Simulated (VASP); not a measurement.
# NdFeGe (P-6m2) in VASP: further runs

The runs below take NdFeGe through single point, electron localisation function, with PBE, PBE+D2.

Everything below comes from runs of VASP 6.6.1. Logs are shortened: lines on timing, memory, paths and dates and some standing lists are left out, and cuts for length are marked.

**1. Starting point**

It takes space group P-6m2 (No. 187, hexagonal). The conventional cell has a = 4.206 Å, b = 4.206 Å, c = 4.124 Å, α = 90.00°, β = 90.00°, γ = 120.00°. Nd (site symmetry -6m2) is surrounded by 6 Ge at 3.19 Å and 6 Fe at 3.19 Å. Ge (site symmetry -6m2) is surrounded by 3 Fe at 2.43 Å. Around Fe (site symmetry -6m2) lie 3 Ge at 2.43 Å.

The cell comes from a database or a generator and needn't be the stable form of this composition.

**2. Single point, PBE, collinear spin, ferromagnetic start**

Input file run.py:

```python
from ase.calculators.vasp import Vasp
from ase.dft.bandgap import bandgap
from ase.io import read

atoms = read('POSCAR')
atoms.set_initial_magnetic_moments([3.0, 0.0, 3.0])
calc = Vasp(
    directory='calc',
    xc='pbe',
    pp='PBE',
    setups={'base': 'minimal', 'Ge': '_d'},
    prec='Accurate',
    encut=520,
    ediff=1e-06,
    ismear=0,
    sigma=0.02,
    lreal=False,
    lasph=True,
    nelm=150,
    algo='Normal',
    isif=2,
    lwave=False,
    lcharg=False,
    ispin=2,
    lorbit=11,
    lmaxmix=6,
    kpts=[7, 7, 7],
    gamma=True,
)
atoms.calc = calc

print('energy (eV):', atoms.get_potential_energy())
print('free energy (eV):', atoms.get_potential_energy(force_consistent=True))
print('forces (eV/A):')
print(atoms.get_forces())
print('stress (eV/A^3, Voigt):', atoms.get_stress())
print('Fermi level (eV):', calc.get_fermi_level())
print('moment (muB):', atoms.get_magnetic_moment())
print('site moments (muB):', atoms.get_magnetic_moments())
gap, top, bottom = bandgap(calc)
print('band gap (eV):', gap, 'from (spin, k, band)', top, 'to', bottom)
```

Input file POSCAR:

```
NdFeGe
1.0
    4.2056977327      0.0000000000      0.0000000000
   -2.1028488664      3.6422410772      0.0000000000
    0.0000000000      0.0000000000      4.1242890000
Nd Ge Fe
1 1 1
Direct
    0.6666666667      0.3333333333      0.0000000000
    0.3333333333      0.6666666667      0.5000000000
    0.0000000000      0.0000000000      0.5000000000
```

Potentials or basis: VASP PAW PBE potentials, release 64 (Nd, Ge_d, Fe).

Started as:

```
> python run.py
```

Output:

```text
energy (eV): -20.2113002
free energy (eV): -20.21191753
forces (eV/A):
[[-0. -0.  0.]
 [ 0.  0.  0.]
 [ 0. -0.  0.]]
stress (eV/A^3, Voigt): [ 0.00864002  0.00864002  0.01631666 -0.          0.         -0.        ]
Fermi level (eV): 5.26489935
moment (muB): 5.1249108
site moments (muB): [ 3.007 -0.05   1.831]
band gap (eV): 0.0 from (spin, k, band) (None, None, None) to (None, None, None)
```

OUTCAR:

```text
ENCUT = 520.000000
   EDIFF = 1.00e-06
   GGA = PE
   PREC = Accurate
   ISIF = 2
   ISMEAR = 0
   ISPIN = 2
   LORBIT = 11
   NELM = 150
   LASPH = .TRUE.
   LREAL = .FALSE.

 ion  position               nearest neighbor table
   1  0.667  0.333  0.000-   2 3.19   2 3.19   3 3.19   3 3.19   2 3.19   2 3.19   3 3.19   3 3.19
                             3 3.19   3 3.19   2 3.19   2 3.19
   2  0.333  0.667  0.500-   3 2.43   3 2.43   3 2.43   1 3.19   1 3.19   1 3.19   1 3.19   1 3.19
                             1 3.19
   3  0.000  0.000  0.500-   2 2.43   2 2.43   2 2.43   1 3.19   1 3.19   1 3.19   1 3.19   1 3.19
                             1 3.19

  LATTYP: Found a hexagonal cell.
 ALAT       =     4.2056977327
 C/A-ratio  =     0.9806432279

  Lattice vectors:

 A1 = (   4.2056977327,   0.0000000000,   0.0000000000)
 A2 = (  -2.1028488664,   3.6422410772,   0.0000000000)
 A3 = (   0.0000000000,   0.0000000000,   4.1242890000)

Analysis of symmetry for initial positions (statically):
=====================================================================
 Subroutine PRICEL returns:
 Original cell was already a primitive cell.

 Routine SETGRP: Setting up the symmetry group for a
 hexagonal supercell.

 Subroutine GETGRP returns: Found 12 space group operations
 (whereof 12 operations were pure point group operations)
 out of a pool of 24 trial point group operations.

The static configuration has the point symmetry D_3h.

Analysis of symmetry for dynamics (positions and initial velocities):
=====================================================================
 Subroutine PRICEL returns:
 Original cell was already a primitive cell.

 Routine SETGRP: Setting up the symmetry group for a
 hexagonal supercell.

 Subroutine GETGRP returns: Found 12 space group operations
 (whereof 12 operations were pure point group operations)
 out of a pool of 24 trial point group operations.

The dynamic configuration has the point symmetry D_3h.

Analysis of structural, dynamic, and magnetic symmetry:
=====================================================================
 Subroutine PRICEL returns:
 Original cell was already a primitive cell.

 Routine SETGRP: Setting up the symmetry group for a
 hexagonal supercell.

 Subroutine GETGRP returns: Found 12 space group operations
 (whereof 12 operations were pure point group operations)
 out of a pool of 24 trial point group operations.

The overall configuration has the point symmetry D_3h.

 Subroutine INISYM returns: Found 12 space group operations
 (whereof 12 operations are pure point group operations),
 and found     1 'primitive' translations

----------------------------------------------------------------------------------------

                                     Primitive cell

  volume of cell :      63.1765

  direct lattice vectors                    reciprocal lattice vectors
     4.205697733  0.000000000  0.000000000     0.237772675  0.137278118  0.000000000
    -2.102848866  3.642241077  0.000000000     0.000000000  0.274556236  0.000000000
     0.000000000  0.000000000  4.124289000     0.000000000  0.000000000  0.242466035

  length of vectors
     4.205697733  4.205697733  4.124289000     0.274556236  0.274556236  0.242466035

[... 70 lines left out ...]
   NGX,Y,Z   is equivalent  to a cutoff of  12.65, 12.65, 12.90 a.u.
   NGXF,Y,Z  is equivalent  to a cutoff of  25.30, 25.30, 25.80 a.u.
 SYSTEM =  unknown system
   PREC   = accura    normal or accurate (medium, high low for compatibility)
   ISTART =      0    job   : 0-new  1-cont  2-samecut
   ICHARG =      2    charge: 1-file 2-atom 10-const
   ISPIN  =      2    spin polarized calculation?
   LNONCOLLINEAR =      F non collinear calculations
   LSORBIT =      F    spin-orbit coupling
   LASPH  =      T    aspherical Exc in radial PAW
   ENCUT  =  520.0 eV  38.22 Ry    6.18 a.u.   7.82  7.82  7.67*2*pi/ulx,y,z
   NELM   =    150;   NELMIN=  2; NELMDL= -5     # of ELM steps
   EDIFF  = 0.1E-05   stopping-criterion for ELM
   LREAL  =      F    real-space projection
[... 7 lines left out ...]
   TEBEG  =    0.0;   TEEND  =   0.0 temperature during run
   PSTRESS=    0.0 pullay stress
   NELECT =      36.0000    total number of electrons
   NUPDOWN=      -1.0000    fix difference up-down
   EMIN   =  10.00;   EMAX   =-10.00  energy-range for DOS
   EFERMI =   0.00;   METHOD = LEGACY
   ISMEAR =     0;   SIGMA  =   0.02  broadening in eV -4-tet -1-fermi 0-gaus
   EFERMI_NEDOS =   21; number of points for ismear=-14 and -15
   IALGO  =     38    algorithm
   IMIX   =      4    mixing-type and parameters
     AMIX     =   0.40;   BMIX     =  1.00
     AMIX_MAG =   1.60;   BMIX_MAG =  1.00
  volume/ion in A,a.u.               =      21.06       142.11
  Fermi-wavevector in a.u.,A,eV,Ry     =   1.357241  2.564814 25.063344  1.842104
  Thomas-Fermi vector in A             =   2.484176
   LORBIT       =     11    0 simple, 1 ext, 2 COOP (PROOUT), +10 PAW based schemes
   GGA     = PE    functional components
   LHFCALC =     F    Hartree Fock is set to
   AEXX    =    0.0000 exact exchange contribution
   IVDW    =     0    specifies the selected vdW correction
   LEPSILON=     F    determine dielectric tensor
   LRPA    =     F    only Hartree local field effects (RPA)
 spin polarized calculation
 Gauss-broadening in eV      SIGMA  =   0.02
  energy-cutoff  :      520.00
  volume of cell :       63.18
 maximum number of plane-waves:      1722
 NGX is ok and might be reduce to    32
   NGX = 15   NGY = 15   NGZ = 15

 number of electron      35.9999985 magnetization       5.1249108

 Free energy of the ion-electron system (eV)
  ---------------------------------------------------
  ext. energy  EPLUGINS =         0.00000000
  ---------------------------------------------------
  free energy    TOTEN  =       -20.21191753 eV

  energy without entropy =      -20.21068287  energy(sigma->0) =      -20.21130020

 E-fermi :   5.2649     XC(G=0): -10.9569

 val. band max:        5.2625385079   @ k =   0.1429   0.1429   0.1429
 cond. band min:       5.2676676162   @ k =   0.2857   0.1429   0.4286
 fundamental gap:      0.0051291083
 Fermi energy:         5.2648993535

 spin component 1

 k-point     1 :       0.0000    0.0000    0.0000
  band No.  band energies     occupation
      1     -31.7526      1.00000
      2     -18.5332      1.00000
      3     -18.5018      1.00000
      4     -18.5018      1.00000
      5     -18.4516      1.00000
      6     -18.4516      1.00000
[... 661 lines left out ...]
     24       5.8475      0.00000
     25       6.1403      0.00000

 [... further k-points ...]

 spin component 2

 k-point     1 :       0.0000    0.0000    0.0000
  band No.  band energies     occupation
      1     -30.2992      1.00000
      2     -18.5346      1.00000
      3     -18.5095      1.00000
      4     -18.5095      1.00000
      5     -18.4646      1.00000
      6     -18.4646      1.00000
[... 661 lines left out ...]
     24       7.8172      0.00000
     25       7.8632      0.00000

 [... further k-points ...]
[... 5 lines left out ...]
  --------------------------------------------------------------------------------------
  -------------------------------------------------------------------------------------
  Total       -0.5458466     -0.5458466     -1.0308294      0.0000000     -0.0000000     -0.0000000
  in kB      -13.8428440    -13.8428440    -26.1421653      0.0000000     -0.0000000     -0.0000000
  external PRESSURE =     -17.9426178 kB  Pullay stress =       0.0000000 kB

 VOLUME and BASIS-vectors are now :
 -----------------------------------------------------------------------------
  energy-cutoff  :      520.00
  volume of cell :       63.18
      direct lattice vectors                 reciprocal lattice vectors
     4.205697733  0.000000000  0.000000000     0.237772675  0.137278118  0.000000000
    -2.102848866  3.642241077  0.000000000     0.000000000  0.274556236  0.000000000
     0.000000000  0.000000000  4.124289000     0.000000000  0.000000000  0.242466035

 POSITION                                       TOTAL-FORCE (eV/Angst)
 -----------------------------------------------------------------------------------
      2.10285      1.21408      0.00000        -0.000000     -0.000000      0.000000
     -0.00000      2.42816      2.06214         0.000000      0.000000      0.000000
      0.00000      0.00000      2.06214         0.000000     -0.000000      0.000000
 -----------------------------------------------------------------------------------
    total drift:                               -0.000000      0.000000     -0.000000

  FREE ENERGIE OF THE ION-ELECTRON SYSTEM (eV)
  ---------------------------------------------------
  free  energy   TOTEN  =       -20.2119175262 eV

  energy  without entropy=      -20.2106828666  energy(sigma->0) =      -20.21130020

 total charge

# of ion       s       p       d       f       tot
--------------------------------------------------
    1        1.991   5.425   0.477   3.228  11.122
    2        1.133   1.301  10.021   0.000  12.456
    3        0.450   0.354   6.313   0.000   7.118
--------------------------------------------------
tot          3.574   7.081  16.812   3.228  30.696

 magnetization (x)

# of ion       s       p       d       f       tot
--------------------------------------------------
    1       -0.015  -0.115   0.018   3.119   3.007
    2       -0.007  -0.046   0.003   0.000  -0.050
    3        0.022   0.045   1.764   0.000   1.831
--------------------------------------------------
tot          0.001  -0.116   1.784   3.119   4.788
```

INCAR:

```text
ENCUT = 520.000000
SIGMA = 0.020000
EDIFF = 1.00e-06
ALGO = Normal
GGA = PE
PREC = Accurate
ISIF = 2
ISMEAR = 0
ISPIN = 2
LMAXMIX = 6
LORBIT = 11
NELM = 150
LASPH = .TRUE.
LCHARG = .FALSE.
LWAVE = .FALSE.
LREAL = .FALSE.
MAGMOM = 1*3.0000 1*0.0000 1*3.0000
```

Run time: 3.6 min. Hardware: 1 thread of Intel Xeon Platinum 8259CL at 2.50GHz (Skylake/Cascade Lake), shared host; peak memory 0.27 GiB.

Results:

```yaml
Free_energy: -20.2119 eV
Pressure: -1.8 GPa
Band_gap_on_the_k_mesh: none (metal or under the smearing width)
Net_moment: 5.12 μB per cell
Site_moments: Nd +3.01; Ge -0.05; Fe +1.83 μB
Valence_electrons_inside_the_program's_atomic_spheres: Nd 11.12; Ge 12.46; Fe 7.12
```

Levels at points of the mesh, in eV from the Fermi level:
Spin up:
| k point | band 17 | band 18 | band 19 | band 20 | band 21 | band 22 | band 23 | band 24 | band 25 |
| --- | --- | --- | --- | --- | --- | --- | --- | --- | --- |
| (0.00, 0.00, 0.00) | -0.49 | 0.02 | 0.02 | 0.31 | 0.31 | 0.61 | 0.61 | 0.83 | 0.90 |
Spin down:
| k point | band 13 | band 14 | band 15 | band 16 | band 17 | band 18 |
| --- | --- | --- | --- | --- | --- | --- |
| (0.00, 0.00, 0.00) | -1.49 | -0.18 | -0.18 | 0.36 | 1.17 | 1.17 |

Caveat: the magnetic or orbital state may not be the lowest; spin-orbit coupling is left out, which moves the levels of the heavy elements; without U or exact exchange the f levels are misplaced, which can close gaps and shift moments and volumes.

**3. Electron localisation function, PBE+D2, collinear spin, antiferromagnetic start (atoms moved at random, drawn with an rms of 0.1 Å)**

Input file INCAR:

```
SYSTEM = NdFeGe
  ALGO = Normal
  EDIFF = 1E-6
  ENCUT = 520
  GGA = PE
  ISIF = 2
  ISMEAR = 0
  ISPIN = 2
  IVDW = 1
  LASPH = .TRUE.
  LCHARG = .TRUE.
  LELF = .TRUE.
  LMAXMIX = 6
  LORBIT = 11
  LREAL = .FALSE.
  LWAVE = .FALSE.
  MAGMOM = 3 0 -3
  NELM = 150
  PREC = Accurate
  SIGMA = 0.05
```

Input file KPOINTS:

```
k-points
0
G
  7 7 7
  0 0 0
```

Input file POSCAR:

```
NdFeGe
1.0
    4.2056977327      0.0000000000      0.0000000000
   -2.1028488664      3.6422410772      0.0000000000
    0.0000000000      0.0000000000      4.1242890000
Nd Ge Fe
1 1 1
Direct
    0.7039420000      0.3380740000     -0.0117280000
    0.3371250000      0.6769420000      0.4945380000
   -0.0257020000      0.0009300000      0.4949660000
```

Potentials or basis: VASP PAW PBE potentials, release 64 (Nd_3, Ge_d, Fe), 4f in core.

Started as:

```
> cat potpaw_PBE.64/Nd_3/POTCAR potpaw_PBE.64/Ge_d/POTCAR potpaw_PBE.64/Fe/POTCAR > POTCAR
> mpirun -np 1 vasp_std > vasp.out
```

It took 6.7 min on 1 thread of Intel Xeon Platinum 8259CL at 2.50GHz (Skylake/Cascade Lake), shared host; peak memory 0.51 GiB.

Results (log left out):

```yaml
Free_energy: -21.1572 eV
Pressure: -3.1 GPa
Largest_force: 0.973 eV/Å
Band_gap_on_the_k_mesh: none (metal or under the smearing width)
Net_moment: -1.86 μB per cell
Site_moments: Nd +0.10; Ge +0.02; Fe -2.04 μB
Valence_electrons_inside_the_program's_atomic_spheres: Nd 8.82; Ge 12.47; Fe 7.13
Dispersion_energy_per_atom: -0.904 eV
```

Forces on the atoms (eV/Å):
```
Nd  -0.502 -0.003  0.098
Ge  -0.433 -0.257 -0.032
Fe   0.935  0.260 -0.066
```

Stress tensor (GPa, compression positive):
```
-4.08  1.55  0.06
 1.55 -4.03  0.00
 0.06  0.00 -1.33
```

Levels at points of the mesh, in eV from the Fermi level:
Spin up:
```csv
k point,band 14,band 15,band 16,band 17,band 18,band 19
"(0.00, 0.00, 0.00)",-0.43,0.03,0.35,0.51,1.02,1.65
```
Spin down:
| k point | band 15 | band 16 | band 17 | band 18 | band 19 | band 20 |
| --- | --- | --- | --- | --- | --- | --- |
| (0.00, 0.00, 0.00) | -1.66 | -0.01 | 0.33 | 0.42 | 0.85 | 2.68 |

Caveat: the magnetic or orbital state may not be the lowest; atom-pairwise D2, TS and ULG terms overbind metals; spin-orbit coupling is left out, which moves the levels of the heavy elements; the 4f electrons are frozen in the core as for a trivalent ion, so they carry no moment and show no levels; pairwise dispersion overbinds metals, which lowers pressure and volume. The state reached can hang on the start; a lower one may exist.

**4. The reference run**

An earlier run on the cell as given: functional PBE; potentials or basis VASP PAW PBE potentials, release 64 (Nd, Ge_d, Fe); cutoff 520 eV; k mesh 7 × 7 × 7; occupations fermi-dirac, width 0.05 eV; collinear spin, ferromagnetic start; starting moments [3.0, 0.0, 3.0] μB.

* Pressure: -1.6 GPa
* Band gap on the k mesh: none (metal or under the smearing width)
* Net moment: 5.17 μB per cell
* Site moments: Nd +3.00; Ge -0.05; Fe +1.88 μB
* Valence electrons inside the program's atomic spheres: Nd 11.12; Ge 12.46; Fe 7.12

**5. Summary**

| task | level | potentials or basis | spin | cell | smearing | gap on the mesh (eV) | pressure (GPa) | moment (μB) |
| --- | --- | --- | --- | --- | --- | --- | --- | --- |
| single point | PBE | VASP PAW PBE potentials, release 64 (Nd, Ge_d, Fe) | collinear, ferromagnetic start | as given | gaussian 0.02 eV | none | -1.8 | 5.12 |
| electron localisation function | PBE+D2 | VASP PAW PBE potentials, release 64 (Nd_3, Ge_d, Fe), 4f in core | collinear, antiferromagnetic start | atoms moved at random, drawn with an rms of 0.1 Å | gaussian 0.05 eV | none | -3.1 | 1.86 |
| single point | PBE | VASP PAW PBE potentials, release 64 (Nd, Ge_d, Fe) | collinear, ferromagnetic start | as given | fermi-dirac 0.05 eV | none | -1.6 | 5.17 |

Alike in all rows: k mesh 7 × 7 × 7; cutoff (eV) 520.

Caveats: the magnetic or orbital state may not be the lowest; spin-orbit coupling is left out, which moves the levels of the heavy elements; without U or exact exchange the f levels are misplaced, which can close gaps and shift moments and volumes (some runs); atom-pairwise D2, TS and ULG terms overbind metals (some runs); the 4f electrons are frozen in the core as for a trivalent ion, so they carry no moment and show no levels (some runs); pairwise dispersion overbinds metals, which lowers pressure and volume (some runs).

Total energies depend on the potentials used, so only differences within one code and one set of settings carry meaning.
